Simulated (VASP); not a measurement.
## GaP: direct quasiparticle gap against volume ratio, fitted and tested on a withheld row

System: GaP, 1 Ga and 1 P in the cell, space group F-43m. From the study “GaP: quasiparticle gap under strain”.

Method: GW series: G0W0 on PBE; plane waves and PAW (VASP 6.6.1). A straight line through gap against the logarithm of the volume has a slope of +1.17 eV for G0W0 and -1.07 eV for PBE, but the slopes can't be compared, since the line misses the PBE points by up to 124 meV; it misses the G0W0 points by up to 27 meV, so the series bends or the band edge changes place. A parabola through the other points puts the gap at ratio 1.03 at 2.195 eV, against 2.218 eV computed; left out in turn, the inner points are missed by up to 22 meV. In Ga_d_GW the d shell is in the valence without all the semicore s and p states of the same shell; those stay frozen in the core, and how far that moves the GW gap wasn't tested here.

Results; the value marked ? is withheld:

```tsv
volume ratio	direct quasiparticle gap (eV)
0.94	3.288
0.97	3.004
1	2.729
1.03	?
1.06	2.201
```

**Question.** Choose a law, fit it, and give the withheld direct quasiparticle gap (volume ratio = 1.03).

**Law.** While the same band edges bound the gap, it moves smoothly with the deformation; a parabola in u = ln(V/1) holds the slope and its change. In symbols, E_g = c0 + c1 u + c2 u², with direct quasiparticle gap in eV.

**Fit.** Least squares on 4 rows gives c0 = 2.72883, c1 = -9.04718 and c2 = -0.18436.

```tsv
volume ratio	u	computed	fit	computed − fit
0.94	-0.061875	3.288	3.2879	0.0001
0.97	-0.030459	3.004	3.0042	-0.0002
1	0	2.729	2.7288	0.0002
1.06	0.058269	2.201	2.2010	0.0000
```

The slope at u = 0 is -9.05 eV per unit of ln V, the volume deformation potential of the gap.

**Prediction.** At volume ratio = 1.03, u = 0.029559, so the law predicts 2.4612 eV. The computed value is 2.462 eV, 0.0008 above the prediction (under 0.1 % of it). The row lies between fitted rows, so this is an interpolation.

Wall times in the study that this comes from, which may hold more runs than are used here (VASP, PBE, GaP, 2 atoms, k-mesh 6×6×6, cutoff 430 eV), all on 8 MPI ranks of Intel Xeon Platinum 8259CL at 2.50GHz (Skylake/Cascade Lake), shared host:

| run | bands | screening cutoff | runs | wall time |
| --- | --- | --- | --- | --- |
| SCF and bands | – | – | 1 | 8 s |
| empty bands | – | – | 5 | 5.6 to 6.8 s each |
| G0W0 | 176 | 150 eV | 5 | 3.1 min each |
| SCF | – | – | 4 | 3.4 s each |

Each time is that of one step. Some steps read the files of earlier runs, which need not all be listed here.

[Lines on the potential files, build, host, timing and source positions are cut from VASP's logs without a mark.]

[Logs are printed without paths, hosts, clocks, repeated set-up lines and the standing remarks that a program may print on its own settings, such as how far it seeks lower states.]

[Hosts, paths, dates, database ids (printed as entryN), source tags and the programs' standing remarks are cut or masked in the printed files.]

[Pressures printed for these runs are not shown converged in the cutoff: they can be off by several GPa and have the wrong sign.]

[In band tables of VASP the shares of atoms and orbitals are scaled to a sum of 1 inside the atoms' spheres.]
